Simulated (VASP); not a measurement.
# CrTe: how cutoff and mesh change the relaxed cell, part 2 of 2

Aim: test the relaxed volume of CrTe against cutoff and mesh. The starting structure is a measured crystal structure from the Crystallography Open Database. The first relaxation on each setting starts from this cell expanded by 3 % in volume.

VASP 6.6.1.

Results so far: reference 20.83 Å³ an atom; a cutoff of 270 eV 20.19 Å³ an atom.

### 4. Relaxation with a 6×6×3 mesh

Level of this step: PBEsol, spin-polarised from a ferromagnetic start; plane waves and PAW (Te, Cr_pv) (VASP).

Against step 2 the input has a 6×6×3 mesh. This run starts from the cell of an earlier relaxation, which isn't shown; the restart sets up the plane waves anew.

INCAR reads:

```
SYSTEM = CrTe
PREC = Accurate
ENCUT = 450
EDIFF = 1E-06
NELM = 100
ISMEAR = 1
SIGMA = 0.15
LREAL = .FALSE.
ALGO = Normal
GGA = PS
NBANDS = 26
ISPIN = 2
MAGMOM = 0 0 3 3
LMAXMIX = 4
LORBIT = 11
LWAVE = .FALSE.
LCHARG = .FALSE.
KPAR = 4
IBRION = 2
NSW = 50
ISIF = 3
EDIFFG = -0.004
```

POSCAR reads:

```
CrTe
1.0
    4.0463956360      0.0000000000      0.0000000000
   -2.0231978180      3.5042814145      0.0000000000
    0.0000000000      0.0000000000      5.9616062888
Te Cr
2 2
Direct
    0.6666666667      0.3333333333      0.7500000000
    0.3333333333      0.6666666667      0.2500000000
    0.0000000000      0.0000000000      0.5000000000
    0.0000000000      0.0000000000      0.0000000000
```

KPOINTS reads:

```
Automatic mesh
0
Gamma
6 6 3
0 0 0
```

Potentials, in the order of the species: Te and Cr_pv (PBE family, release 64).

Run with:

```bash
> mpirun -np 4 vasp_std
```

The log of the run:

```text
[... set-up lines as in an earlier step ...]
 entering main loop
       N       E                     dE             d eps       ncg     rms          rms(c)
DAV:   1     0.292021492404E+03    0.29202E+03   -0.17217E+04  1600   0.120E+03
DAV:   2    -0.103837948103E+02   -0.30241E+03   -0.29169E+03  1470   0.351E+02
DAV:   3    -0.278357569500E+02   -0.17452E+02   -0.16920E+02  1798   0.859E+01
DAV:   4    -0.283291876548E+02   -0.49343E+00   -0.49193E+00  1734   0.131E+01
[...]
DAV:  13    -0.273227357564E+02    0.16619E-04   -0.17248E-04  1700   0.105E-01    0.316E-02
DAV:  14    -0.273227340972E+02    0.16592E-05   -0.14480E-05  1744   0.206E-02    0.177E-02
DAV:  15    -0.273227332923E+02    0.80488E-06   -0.16913E-06  1112   0.113E-02
   1 F= -.27322733E+02 E0= -.27324903E+02  d E =-.273227E+02  mag=     7.0529
[... from here on, the cycles between the ionic steps are left out ...]
   2 F= -.27322758E+02 E0= -.27324996E+02  d E =-.242986E-04  mag=     7.0541
   3 F= -.27322761E+02 E0= -.27324983E+02  d E =-.279319E-04  mag=     7.0536
   4 F= -.27322761E+02 E0= -.27324976E+02  d E =-.274802E-04  mag=     7.0535
   5 F= -.27322752E+02 E0= -.27324946E+02  d E =-.189658E-04  mag=     7.0530
   6 F= -.27322759E+02 E0= -.27324967E+02  d E =-.258647E-04  mag=     7.0533
   7 F= -.27322761E+02 E0= -.27324973E+02  d E =-.272863E-04  mag=     7.0534
   8 F= -.27322761E+02 E0= -.27324978E+02  d E =-.280592E-04  mag=     7.0535
   9 F= -.27322761E+02 E0= -.27324973E+02  d E =-.273245E-04  mag=     7.0534
  10 F= -.27322763E+02 E0= -.27324993E+02  d E =-.280117E-05  mag=     7.0538
  11 F= -.27322764E+02 E0= -.27324996E+02  d E =-.296194E-05  mag=     7.0539
  12 F= -.27322763E+02 E0= -.27324993E+02  d E =-.282422E-05  mag=     7.0538
[...]
reached required accuracy - stopping structural energy minimisation
```

It took 41 s on 4 MPI ranks of Intel Xeon 6975P-C (Granite Rapids), shared host; peak memory 0.96 GiB; 2.7 min of CPU time.

OUTCAR, selected parts (step 4):

```text
  Total        0.0149556      0.0149556     -0.0145811      0.0000000     -0.0000000      0.0000000
  in kB        0.2837888      0.2837888     -0.2766810      0.0000000     -0.0000000      0.0000000
  external PRESSURE =       0.0969655 kB  Pullay stress =       0.0000000 kB

 POSITION                                       TOTAL-FORCE (eV/Angst)
 -----------------------------------------------------------------------------------
      2.02288      1.16791      4.46737         0.000000     -0.000000      0.000000
     -0.00000      2.33582      1.48912         0.000000     -0.000000      0.000000
      0.00000      0.00000      2.97825         0.000000      0.000000      0.000000
      0.00000      0.00000      0.00000        -0.000000      0.000000      0.000000
 -----------------------------------------------------------------------------------
    total drift:                                0.000000     -0.000000      0.000000

  FREE ENERGIE OF THE ION-ELECTRON SYSTEM (eV)
  ---------------------------------------------------
  free  energy   TOTEN  =       -27.3227634410 eV

  energy  without entropy=      -27.3294521811  energy(sigma->0) =      -27.32499302

 magnetization (x)
# of ion       s       p       d       tot
------------------------------------------
    1        0.007  -0.130   0.025  -0.098
    2        0.007  -0.130   0.025  -0.098
    3        0.040   0.036   3.242   3.319
    4        0.040   0.036   3.242   3.319
--------------------------------------------------
tot          0.094  -0.186   6.534   6.442

[... 1 part as in an earlier step ...]

[... 3 further parts left out ...]
[key lines of the parts left out:]
E-fermi :   8.7137
```

With a 6×6×3 mesh the cell ends at 21.109 Å³ an atom, +1.34 % from the reference.

### 5. Relaxation with a cutoff of 600 eV

Against step 2 the input has ENCUT = 600. This run starts from the cell of an earlier relaxation, which isn't shown; the restart sets up the plane waves anew.

INCAR, as its differences from that of step 4:

```diff
@@ -2,3 +2,3 @@
 PREC = Accurate
-ENCUT = 450
+ENCUT = 600
 EDIFF = 1E-06
```

POSCAR reads:

```
CrTe
1.0
    4.0377772853      0.0000000000      0.0000000000
   -2.0188886426      3.4968177038      0.0000000000
    0.0000000000      0.0000000000      5.9199490676
Te Cr
2 2
Direct
    0.6666666667      0.3333333333      0.7500000000
    0.3333333333      0.6666666667      0.2500000000
    0.0000000000      0.0000000000      0.5000000000
    0.0000000000      0.0000000000      0.0000000000
```

KPOINTS reads:

```
Automatic mesh
0
Gamma
10 10 6
0 0 0
```

Run with:

```bash
> mpirun -np 4 vasp_std
```

The log of the run:

```text
[... set-up lines as in an earlier step ...]
 entering main loop
       N       E                     dE             d eps       ncg     rms          rms(c)
DAV:   1     0.350995919118E+03    0.35100E+03   -0.19947E+04  6016   0.150E+03
DAV:   2    -0.705855276831E+01   -0.35805E+03   -0.34714E+03  5858   0.401E+02
DAV:   3    -0.277100884452E+02   -0.20652E+02   -0.19984E+02  7182   0.983E+01
DAV:   4    -0.283305348588E+02   -0.62045E+00   -0.61650E+00  6682   0.149E+01
[...]
DAV:  12    -0.273065033860E+02   -0.12676E-03   -0.26556E-04  6364   0.105E-01    0.897E-02
DAV:  13    -0.273065046953E+02   -0.13093E-05   -0.20349E-05  7632   0.307E-02    0.295E-02
DAV:  14    -0.273065040267E+02    0.66864E-06   -0.40427E-06  5434   0.106E-02
   1 F= -.27306504E+02 E0= -.27305923E+02  d E =-.273065E+02  mag=     6.7785
[...]
N       E                     dE             d eps       ncg     rms          rms(c)
DAV:   1    -0.273068029353E+02   -0.29824E-03   -0.49624E-03  6268   0.745E-01    0.168E-01
[...]
DAV:   4    -0.273064959305E+02    0.69299E-05   -0.37817E-05  6494   0.302E-02    0.194E-02
DAV:   5    -0.273064928342E+02    0.30963E-05   -0.79952E-06  6402   0.209E-02    0.745E-03
DAV:   6    -0.273064926750E+02    0.15922E-06   -0.30049E-07  3110   0.455E-03
   2 F= -.27306493E+02 E0= -.27305942E+02  d E =0.113517E-04  mag=     6.7746
 trial-energy change:    0.000011  1 .order    0.000005   -0.000016    0.000026
 step:   0.2221(harm=  0.3813)  dis= 0.00000  next Energy=   -27.306506 (dE=-0.169E-05)
[...]
N       E                     dE             d eps       ncg     rms          rms(c)
DAV:   1    -0.273066910343E+02   -0.19820E-03   -0.30297E-03  6254   0.582E-01    0.131E-01
DAV:   2    -0.273065743959E+02    0.11664E-03   -0.15828E-03  6632   0.393E-01    0.120E-01
DAV:   3    -0.273065088856E+02    0.65510E-04   -0.21794E-04  6600   0.150E-01    0.245E-02
DAV:   4    -0.273065049129E+02    0.39727E-05   -0.23036E-05  6496   0.238E-02    0.149E-02
DAV:   5    -0.273065029498E+02    0.19631E-05   -0.49021E-06  5982   0.163E-02    0.549E-03
DAV:   6    -0.273065027666E+02    0.18320E-06   -0.18880E-07  3020   0.362E-03
   3 F= -.27306503E+02 E0= -.27305926E+02  d E =0.126010E-05  mag=     6.7781
[...]
reached required accuracy - stopping structural energy minimisation
```

It took 49 s on 4 MPI ranks; peak memory 1.6 GiB; 3.2 min of CPU time.

From OUTCAR (step 5):

```text
  Total        0.0040722      0.0040722      0.0057292      0.0000000      0.0000000      0.0000000
  in kB        0.0780698      0.0780698      0.1098368      0.0000000      0.0000000      0.0000000
  external PRESSURE =       0.0886588 kB  Pullay stress =       0.0000000 kB

 POSITION                                       TOTAL-FORCE (eV/Angst)
 -----------------------------------------------------------------------------------
      2.01877      1.16554      4.43974        -0.000000      0.000000      0.000000
     -0.00000      2.33107      1.47991        -0.000000     -0.000000      0.000000
     -2.01877      3.49661      2.95983         0.000000     -0.000000      0.000000
     -2.01877      3.49661      5.91966         0.000000     -0.000000      0.000000
 -----------------------------------------------------------------------------------
    total drift:                               -0.000000      0.000000     -0.000000

  FREE ENERGIE OF THE ION-ELECTRON SYSTEM (eV)
  ---------------------------------------------------
  free  energy   TOTEN  =       -27.3065027666 eV

  energy  without entropy=      -27.3047715932  energy(sigma->0) =      -27.30592571

 magnetization (x)
# of ion       s       p       d       tot
------------------------------------------
    1        0.004  -0.129   0.024  -0.101
    2        0.004  -0.129   0.024  -0.101
    3        0.038   0.035   3.138   3.211
    4        0.038   0.035   3.138   3.211
--------------------------------------------------
tot          0.083  -0.188   6.323   6.219

[... 2 parts as in an earlier step ...]

[... 2 further parts left out ...]
[key lines of the parts left out:]
E-fermi :   8.9034
```

With a cutoff of 600 eV the cell ends at 20.893 Å³ an atom, +0.30 % from the reference.

### 6. Relaxation with a 14×14×8 mesh

Against step 2 the input has a 14×14×8 mesh. This run starts from the cell of an earlier relaxation, which isn't shown; the restart sets up the plane waves anew.

INCAR, as its differences from that of step 5:

```diff
@@ -2,3 +2,3 @@
 PREC = Accurate
-ENCUT = 600
+ENCUT = 450
 EDIFF = 1E-06
```

POSCAR reads:

```
CrTe
1.0
    4.0355150427      0.0000000000      0.0000000000
   -2.0177575213      3.4948585443      0.0000000000
    0.0000000000      0.0000000000      5.9327586549
Te Cr
2 2
Direct
    0.6666666667      0.3333333333      0.7500000000
    0.3333333333      0.6666666667      0.2500000000
    0.0000000000      0.0000000000      0.5000000000
    0.0000000000      0.0000000000      0.0000000000
```

KPOINTS reads:

```
Automatic mesh
0
Gamma
14 14 8
0 0 0
```

Run with:

```bash
> mpirun -np 4 vasp_std
```

The log of the run:

```text
[... set-up lines as in an earlier step ...]
 entering main loop
       N       E                     dE             d eps       ncg     rms          rms(c)
DAV:   1     0.292398080192E+03    0.29240E+03   -0.17370E+04 13944   0.120E+03
DAV:   2    -0.103492541616E+02   -0.30275E+03   -0.29262E+03 12740   0.349E+02
DAV:   3    -0.278515850094E+02   -0.17502E+02   -0.16990E+02 15498   0.860E+01
DAV:   4    -0.283301299225E+02   -0.47854E+00   -0.47645E+00 14468   0.128E+01
[...]
DAV:  12    -0.273056096497E+02   -0.17258E-03   -0.24272E-04 13646   0.107E-01    0.787E-02
DAV:  13    -0.273056152225E+02   -0.55728E-05   -0.14574E-05 17438   0.231E-02    0.294E-02
DAV:  14    -0.273056148970E+02    0.32546E-06   -0.29259E-06 10992   0.930E-03
   1 F= -.27305615E+02 E0= -.27305165E+02  d E =-.273056E+02  mag=     6.8368
[... from here on, the cycles between the ionic steps are left out ...]
   2 F= -.27305663E+02 E0= -.27305259E+02  d E =-.484523E-04  mag=     6.8204
   3 F= -.27305663E+02 E0= -.27305270E+02  d E =-.476066E-04  mag=     6.8152
   4 F= -.27305663E+02 E0= -.27305264E+02  d E =-.481187E-04  mag=     6.8177
   5 F= -.27305663E+02 E0= -.27305259E+02  d E =-.479240E-04  mag=     6.8195
   6 F= -.27305663E+02 E0= -.27305258E+02  d E =-.476849E-04  mag=     6.8199
   7 F= -.27305686E+02 E0= -.27305288E+02  d E =-.237562E-04  mag=     6.8177
   8 F= -.27305690E+02 E0= -.27305307E+02  d E =-.270806E-04  mag=     6.8117
   9 F= -.27305706E+02 E0= -.27305316E+02  d E =-.434733E-04  mag=     6.8145
  10 F= -.27305703E+02 E0= -.27305310E+02  d E =-.406126E-04  mag=     6.8156
[...]
reached required accuracy - stopping structural energy minimisation
```

Run time: 2.8 min. Hardware: 4 MPI ranks; peak memory 1.8 GiB; 11 min of CPU time.

From OUTCAR (step 6):

```text
  Total       -0.0047917     -0.0047917     -0.0119425     -0.0000000      0.0000000     -0.0000000
  in kB       -0.0919050     -0.0919050     -0.2290596     -0.0000000      0.0000000     -0.0000000
  external PRESSURE =      -0.1376232 kB  Pullay stress =       0.0000000 kB

 POSITION                                       TOTAL-FORCE (eV/Angst)
 -----------------------------------------------------------------------------------
      2.01823      1.16522      4.44008        -0.000000      0.000000     -0.000000
     -0.00000      2.33045      1.48003         0.000000     -0.000000      0.000000
     -0.00000      0.00000      2.96005         0.000000     -0.000000      0.000000
      0.00000      0.00000     -0.00000         0.000000     -0.000000      0.000000
 -----------------------------------------------------------------------------------
    total drift:                               -0.000000      0.000000      0.000000

  FREE ENERGIE OF THE ION-ELECTRON SYSTEM (eV)
  ---------------------------------------------------
  free  energy   TOTEN  =       -27.3057031944 eV

  energy  without entropy=      -27.3045229792  energy(sigma->0) =      -27.30530979

 magnetization (x)
# of ion       s       p       d       tot
------------------------------------------
    1        0.004  -0.126   0.024  -0.098
    2        0.004  -0.126   0.024  -0.098
    3        0.038   0.036   3.148   3.222
    4        0.038   0.036   3.148   3.222
--------------------------------------------------
tot          0.084  -0.181   6.344   6.247

[... 1 part as in an earlier step ...]

[... 3 further parts left out ...]
[key lines of the parts left out:]
E-fermi :   8.8938
```

With a 14×14×8 mesh the cell ends at 20.883 Å³ an atom, +0.26 % from the reference.

### 7. The runs compared

| run | volume (Å³/atom) | change (%) | pressure left (GPa) | core minutes |
| --- | --- | --- | --- | --- |
| reference | 20.83 | - | -0.02 | 15.6 |
| a cutoff of 270 eV | 20.189 | -3.08 | -0.02 | 9.13 |
| a 6×6×3 mesh | 21.109 | 1.34 | 0.01 | 6.47 |
| a cutoff of 600 eV | 20.893 | 0.3 | 0.01 | 15.1 |
| a 14×14×8 mesh | 20.883 | 0.26 | -0.01 | 26.0 |

Core minutes are wall time times ranks, summed over the relaxations behind a row (those for a bulk modulus apart), on shared hosts.

### 8. Outcome

| Item | Value |
| --- | --- |
| volume of the reference | 20.83 Å³/atom |
| volume against the reference, a cutoff of 270 eV | -3.08 % |
| volume against the reference, a 6×6×3 mesh | +1.34 % |
| volume against the reference, a cutoff of 600 eV | +0.30 % |
| volume against the reference, a 14×14×8 mesh | +0.26 % |

The volume moves most with a cutoff of 270 eV: -3.08 % against the reference (450 eV, 10×10×6 mesh). On finer settings it changes by +0.30 % with a cutoff of 600 eV and +0.26 % with a 14×14×8 mesh. The relaxations stop with up to 0.02 GPa left, which at a bulk modulus of 50 GPa, to name a scale, is 0.05 % of the volume, and more along a soft axis. That understates it: a restart alone still moved the volume by up to 1.7 %. A cell that shrinks at the lower cutoff is the usual mark of Pulay stress, the error that a plane-wave basis makes when it is kept while the volume changes. Further runs on this material are not shown.

[Lines on the potential files, build, host, timing and source positions are cut from VASP's logs without a mark.]

[Logs are printed without paths, hosts, clocks, repeated set-up lines and the standing remarks that a program may print on its own settings, such as how far it seeks lower states.]

[Hosts, paths, dates, database ids (printed as entryN), source tags and the programs' standing remarks are cut or masked in the printed files.]
